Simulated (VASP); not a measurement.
# Sr3Mg (Pm-3m) in VASP: a series of runs

The runs below take Sr3Mg through single point, with PBEsol.

Program: VASP 6.6.1. These are calculated values, not measurements. Logs are shortened: lines on timing, memory, paths and dates and some standing lists are left out, and cuts for length are marked.

### 1 The cell of the first run

It takes space group Pm-3m (No. 221, cubic). Conventional cell: a = 5.554 Å, b = 5.554 Å, c = 5.554 Å, α = 90.00°, β = 90.00°, γ = 90.00°. Within 5.2 Å of Sr (site symmetry 4/mmm) lie 8 Sr at 3.93 Å and 4 Mg at 3.93 Å. Within 5.2 Å of Mg (site symmetry m-3m) lie 12 Sr at 3.93 Å.

### 2 Single point, PBEsol

The input, INCAR:

```
ALGO = Normal ; EDIFF = 1E-7
ENCUT = 520 ; GGA = PS
ISIF = 2 ; ISMEAR = 1
LASPH = T ; LCHARG = T
LELF = T ; LREAL = F
LVHAR = T ; LWAVE = F
NBANDS = 24 ; NELM = 80
PREC = Accurate ; SIGMA = 0.1
```

The input, KPOINTS:

```
k-points
0
Gamma
  4 4 4
```

The input, POSCAR:

```
Sr3Mg
1.0
    5.5544350550      0.0000000000      0.0000000000
    0.0000000000      5.5544350550      0.0000000000
    0.0000000000      0.0000000000      5.5544350550
Sr Mg
3 1
Direct
    0.5000000000      0.5000000000      0.0000000000
    0.5000000000      0.0000000000      0.5000000000
    0.0000000000      0.5000000000      0.5000000000
    0.0000000000      0.0000000000      0.0000000000
```

Potentials or basis: VASP PAW PBE potentials, release 64 (Sr_sv, Mg).

On the command line:

```bash
$ cat potpaw_PBE.64/Sr_sv/POTCAR potpaw_PBE.64/Mg/POTCAR > POTCAR
$ mpirun -np 1 vasp_std > vasp.out
```

OUTCAR:

```text
EDIFF = 1E-7
   ENCUT = 520
   GGA = PS
   ISIF = 2
   ISMEAR = 1
   LASPH = T
   LREAL = F
   NELM = 80
   PREC = Accurate

 ion  position               nearest neighbor table
   1  0.500  0.500  0.000-   2 3.93   3 3.93   4 3.93   2 3.93   3 3.93   2 3.93   4 3.93   2 3.93
                             3 3.93   4 3.93   3 3.93   4 3.93
   2  0.500  0.000  0.500-   1 3.93   3 3.93   4 3.93   1 3.93   4 3.93   1 3.93   3 3.93   1 3.93
                             3 3.93   4 3.93   4 3.93   3 3.93
   3  0.000  0.500  0.500-   1 3.93   2 3.93   4 3.93   1 3.93   4 3.93   2 3.93   4 3.93   4 3.93
                             1 3.93   2 3.93   1 3.93   2 3.93
   4  0.000  0.000  0.000-   1 3.93   2 3.93   3 3.93   2 3.93   3 3.93   1 3.93   3 3.93   3 3.93
                             1 3.93   2 3.93   2 3.93   1 3.93

  LATTYP: Found a simple cubic cell.
 ALAT       =     5.5544350550

  Lattice vectors:

 A1 = (   5.5544350550,   0.0000000000,   0.0000000000)
 A2 = (   0.0000000000,   5.5544350550,   0.0000000000)
 A3 = (   0.0000000000,   0.0000000000,   5.5544350550)

Analysis of symmetry for initial positions (statically):
=====================================================================
 Subroutine PRICEL returns:
 Original cell was already a primitive cell.

 Routine SETGRP: Setting up the symmetry group for a
 simple cubic supercell.

 Subroutine GETGRP returns: Found 48 space group operations
 (whereof 48 operations were pure point group operations)
 out of a pool of 48 trial point group operations.

The static configuration has the point symmetry O_h .

Analysis of symmetry for dynamics (positions and initial velocities):
=====================================================================
 Subroutine PRICEL returns:
 Original cell was already a primitive cell.

 Routine SETGRP: Setting up the symmetry group for a
 simple cubic supercell.

 Subroutine GETGRP returns: Found 48 space group operations
 (whereof 48 operations were pure point group operations)
 out of a pool of 48 trial point group operations.

The dynamic configuration has the point symmetry O_h .

 Subroutine INISYM returns: Found 48 space group operations
 (whereof 48 operations are pure point group operations),
 and found     1 'primitive' translations

----------------------------------------------------------------------------------------

                                     Primitive cell

  volume of cell :     171.3640

  direct lattice vectors                    reciprocal lattice vectors
     5.554435055  0.000000000  0.000000000     0.180036312  0.000000000  0.000000000
     0.000000000  5.554435055  0.000000000     0.000000000  0.180036312  0.000000000
     0.000000000  0.000000000  5.554435055     0.000000000  0.000000000  0.180036312

  length of vectors
     5.554435055  5.554435055  5.554435055     0.180036312  0.180036312  0.180036312

  position of ions in fractional coordinates (direct lattice)
     0.500000000  0.500000000  0.000000000
     0.500000000  0.000000000  0.500000000
     0.000000000  0.500000000  0.500000000
     0.000000000  0.000000000  0.000000000

  ion indices of the primitive-cell ions
   primitive index   ion index
                 1           1
                 2           2
                 3           3
                 4           4

----------------------------------------------------------------------------------------

 KPOINTS: k-points

Automatic generation of k-mesh.
 Grid dimensions read from file:
 generate k-points for:    4    4    4

 Generating k-lattice:

  Cartesian coordinates                     Fractional coordinates (reciprocal lattice)
     0.045009078  0.000000000  0.000000000     0.250000000  0.000000000  0.000000000
     0.000000000  0.045009078  0.000000000     0.000000000  0.250000000  0.000000000
     0.000000000  0.000000000  0.045009078     0.000000000  0.000000000  0.250000000

  Length of vectors
     0.045009078  0.045009078  0.045009078

  Shift w.r.t. Gamma in fractional coordinates (k-lattice)
     0.000000000  0.000000000  0.000000000

 Subroutine IBZKPT returns following result:
 ===========================================

 Found     10 irreducible k-points:

 Following reciprocal coordinates:
            Coordinates               Weight
  0.000000  0.000000  0.000000      1.000000
  0.250000  0.000000  0.000000      6.000000
  0.500000  0.000000  0.000000      3.000000
  0.250000  0.250000  0.000000     12.000000
  0.500000  0.250000  0.000000     12.000000
  0.500000  0.500000  0.000000      3.000000
  0.250000  0.250000  0.250000      8.000000
  0.500000  0.250000  0.250000     12.000000
  0.500000  0.500000  0.250000      6.000000
  0.500000  0.500000  0.500000      1.000000
   k-points           NKPTS =     10   k-points in BZ     NKDIM =     10   number of bands    NBANDS=     24
   number of dos      NEDOS =    301   number of ions     NIONS =      4
   total plane-waves  NPLWV =  74088
   dimension x,y,z NGX =    42 NGY =   42 NGZ =   42
   dimension x,y,z NGXF=    84 NGYF=   84 NGZF=   84
   ions per type =               3   1
   NGX,Y,Z   is equivalent  to a cutoff of  12.57, 12.57, 12.57 a.u.
   NGXF,Y,Z  is equivalent  to a cutoff of  25.14, 25.14, 25.14 a.u.
 SYSTEM =  unknown system
   PREC   = accura    normal or accurate (medium, high low for compatibility)
   ISTART =      0    job   : 0-new  1-cont  2-samecut
   ICHARG =      2    charge: 1-file 2-atom 10-const
   ISPIN  =      1    spin polarized calculation?
   LNONCOLLINEAR =      F non collinear calculations
   LSORBIT =      F    spin-orbit coupling
   LASPH  =      T    aspherical Exc in radial PAW
   ENCUT  =  520.0 eV  38.22 Ry    6.18 a.u.  10.33 10.33 10.33*2*pi/ulx,y,z
   NELM   =     80;   NELMIN=  2; NELMDL= -5     # of ELM steps
   EDIFF  = 0.1E-06   stopping-criterion for ELM
   LREAL  =      F    real-space projection
   EDIFFG = 0.1E-05   stopping-criterion for IOM
   NSW    =      0    number of steps for IOM
   IBRION =     -1    ionic relax: 0-MD 1-quasi-New 2-CG
   NFREE  =      0    steps in history (QN), initial steepest desc. (CG)
   ISIF   =      2    stress and relaxation
   ISYM   =      2    0-nonsym 1-usesym 2-fastsym
   POTIM  = 0.5000    time-step for ionic-motion
   TEBEG  =    0.0;   TEEND  =   0.0 temperature during run
   PSTRESS=    0.0 pullay stress
   NELECT =      32.0000    total number of electrons
   NUPDOWN=      -1.0000    fix difference up-down
   EMIN   =  10.00;   EMAX   =-10.00  energy-range for DOS
   EFERMI =   0.00;   METHOD = LEGACY
   ISMEAR =     1;   SIGMA  =   0.10  broadening in eV -4-tet -1-fermi 0-gaus
   EFERMI_NEDOS =   21; number of points for ismear=-14 and -15
   IALGO  =     38    algorithm
   IMIX   =      4    mixing-type and parameters
     AMIX     =   0.40;   BMIX     =  1.00
     AMIX_MAG =   1.60;   BMIX_MAG =  1.00
  volume/ion in A,a.u.               =      42.84       289.11
  Fermi-wavevector in a.u.,A,eV,Ry     =   0.935732  1.768278 11.913191  0.875595
  Thomas-Fermi vector in A             =   2.062670
   LORBIT       =      0    0 simple, 1 ext, 2 COOP (PROOUT), +10 PAW based schemes
   GGA     = PS    functional components
   LHFCALC =     F    Hartree Fock is set to
   AEXX    =    0.0000 exact exchange contribution
   IVDW    =     0    specifies the selected vdW correction
   LEPSILON=     F    determine dielectric tensor
   LRPA    =     F    only Hartree local field effects (RPA)
 non-spin polarized calculation
 Methfessel and Paxton  Order N= 1 SIGMA  =   0.10
  energy-cutoff  :      520.00
  volume of cell :      171.36
 maximum number of plane-waves:      4645
 NGX is ok and might be reduce to    42
   NGX = 21   NGY = 21   NGZ = 21

 number of electron      32.0000001 magnetization

 Free energy of the ion-electron system (eV)
  ---------------------------------------------------
  ext. energy  EPLUGINS =         0.00000000
  ---------------------------------------------------
  free energy    TOTEN  =        -7.11367842 eV

  energy without entropy =       -7.10475976  energy(sigma->0) =       -7.11070553

 E-fermi :   1.8435     XC(G=0):  -7.8904

 val. band max:        1.8131140776   @ k =   0.5000   0.2500   0.2500
 cond. band min:       1.8513455434   @ k =   0.5000   0.2500   0.2500
 fundamental gap:      0.0382314657
 Fermi energy:         1.8435040278

 k-point     1 :       0.0000    0.0000    0.0000
  band No.  band energies     occupation
      1     -34.4079      2.00000
      2     -34.3647      2.00000
      3     -34.3647      2.00000
      4     -16.5709      2.00000
      5     -16.5709      2.00000
      6     -16.5709      2.00000
[... 16 lines left out ...]
     23       5.3139      0.00000
     24       5.3139      0.00000

 k-point     2 :       0.2500    0.0000    0.0000
  band No.  band energies     occupation
      1     -34.4024      2.00000
      2     -34.3702      2.00000
      3     -34.3646      2.00000
      4     -16.5470      2.00000
      5     -16.5470      2.00000
      6     -16.5318      2.00000
[... 16 lines left out ...]
     23       4.8242      0.00000
     24       4.9922      0.00000

 k-point     3 :       0.5000    0.0000    0.0000
  band No.  band energies     occupation
      1     -34.3935      2.00000
      2     -34.3791      2.00000
      3     -34.3646      2.00000
      4     -16.5147      2.00000
      5     -16.5147      2.00000
      6     -16.4387      2.00000
[... 16 lines left out ...]
     23       4.2645      0.00000
     24       4.3045      0.00000
[... 136 lines left out ...]
 k-point     9 :       0.5000    0.5000    0.2500
  band No.  band energies     occupation
      1     -34.3789      2.00000
      2     -34.3789      2.00000
      3     -34.3789      2.00000
      4     -16.6330      2.00000
      5     -16.5394      2.00000
      6     -16.5000      2.00000
[... 16 lines left out ...]
     23       4.6071      0.00000
     24       4.6096      0.00000

 k-point    10 :       0.5000    0.5000    0.5000
  band No.  band energies     occupation
      1     -34.3789      2.00000
      2     -34.3789      2.00000
      3     -34.3789      2.00000
      4     -16.6821      2.00000
      5     -16.5388      2.00000
      6     -16.5388      2.00000
[... 16 lines left out ...]
     23       4.3140      0.00000
     24       4.9522      0.00000

------------------------ aborting loop because EDIFF is reached ----------------------------------------

  FORCE on cell =-STRESS in cart. coord.  units (eV):
  Direction    XX          YY          ZZ          XY          YZ          ZX
  --------------------------------------------------------------------------------------
  -------------------------------------------------------------------------------------
  Total        0.0288066      0.0288066      0.0288066      0.0000000     -0.0000000      0.0000000
  in kB        0.2693290      0.2693290      0.2693290      0.0000000     -0.0000000      0.0000000
  external PRESSURE =       0.2693290 kB  Pullay stress =       0.0000000 kB

 VOLUME and BASIS-vectors are now :
 -----------------------------------------------------------------------------
  energy-cutoff  :      520.00
  volume of cell :      171.36
      direct lattice vectors                 reciprocal lattice vectors
     5.554435055  0.000000000  0.000000000     0.180036312  0.000000000  0.000000000
     0.000000000  5.554435055  0.000000000     0.000000000  0.180036312  0.000000000
     0.000000000  0.000000000  5.554435055     0.000000000  0.000000000  0.180036312

 POSITION                                       TOTAL-FORCE (eV/Angst)
 -----------------------------------------------------------------------------------
      2.77722      2.77722      0.00000         0.000000      0.000000      0.000000
      2.77722      0.00000      2.77722         0.000000      0.000000      0.000000
      0.00000      2.77722      2.77722         0.000000      0.000000      0.000000
      0.00000      0.00000      0.00000         0.000000      0.000000      0.000000
 -----------------------------------------------------------------------------------
    total drift:                                0.000000     -0.000000     -0.000000

  FREE ENERGIE OF THE ION-ELECTRON SYSTEM (eV)
  ---------------------------------------------------
  free  energy   TOTEN  =        -7.1136784160 eV

  energy  without entropy=       -7.1047597591  energy(sigma->0) =       -7.11070553
```

It took 76 s on 1 thread of Intel Xeon 8259CL, shared host; peak memory 0.26 GiB.

Results:

| Item | Value |
| --- | --- |
| Free energy | -7.1137 eV |
| Pressure | 0.0 GPa |
| Band gap on the k mesh | zero (bands 16 and 17 overlap by 0.42 eV) |

Caveat: the PAW data sets were made with another functional, which shifts forces and pressure a little.

### 3 Single point, PBEsol

This run uses another cell than the first one, of 44.19 Å³/atom.

The input, INCAR:

```
SYSTEM = Sr3Mg
  PREC = Accurate
  ENCUT = 520
  EDIFF = 1E-6
  ISMEAR = 1
  SIGMA = 0.1
  LREAL = .False.
  LASPH = .True.
  NELM = 60
  ALGO = Normal
  ISIF = 2
  LWAVE = .False.
  LCHARG = .False.
  GGA = PS
  NBANDS = 24
```

The input, KPOINTS:

```
regular mesh
0
Gamma
  4 4 4
  0 0 0
```

The input, POSCAR:

```
Sr3Mg
1.0
    5.6122979178      0.0000000000      0.0000000000
    0.0000000000      5.6122979178      0.0000000000
    0.0000000000      0.0000000000      5.6122979178
Sr Mg
3 1
Direct
    0.5000000000      0.5000000000      0.0000000000
    0.5000000000      0.0000000000      0.5000000000
    0.0000000000      0.5000000000      0.5000000000
    0.0000000000      0.0000000000      0.0000000000
```

Potentials or basis: VASP PAW PBE potentials, release 64 (Sr_sv, Mg).

On the command line:

```bash
$ cat potpaw_PBE.64/Sr_sv/POTCAR potpaw_PBE.64/Mg/POTCAR > POTCAR
$ mpirun -np 1 vasp_std > vasp.out
```

It took 66 s on 1 thread of Intel Xeon 8259CL, shared host; peak memory 0.27 GiB.

The run converged. Its results:

* Free energy: -7.1068 eV
* Pressure: -0.4 GPa
* Band gap on the k mesh: zero (bands 16 and 17 overlap by 0.45 eV)

Levels at points of the mesh, in eV from the Fermi level:
```csv
k point,band 14,band 15,band 16,band 17,band 18,band 19
"(0.00, 0.00, 0.00)",-1.30,-0.07,-0.07,0.70,0.70,0.70
"(0.50, 0.00, 0.00)",-2.58,-0.23,0.28,0.28,0.94,1.13
"(0.50, 0.50, 0.00)",-1.52,-1.52,-0.96,0.26,1.03,1.28
"(0.50, 0.50, 0.50)",-0.76,-0.76,-0.76,-0.14,-0.14,-0.14
```

Caveat: the PAW data sets were made with another functional, which shifts forces and pressure a little.
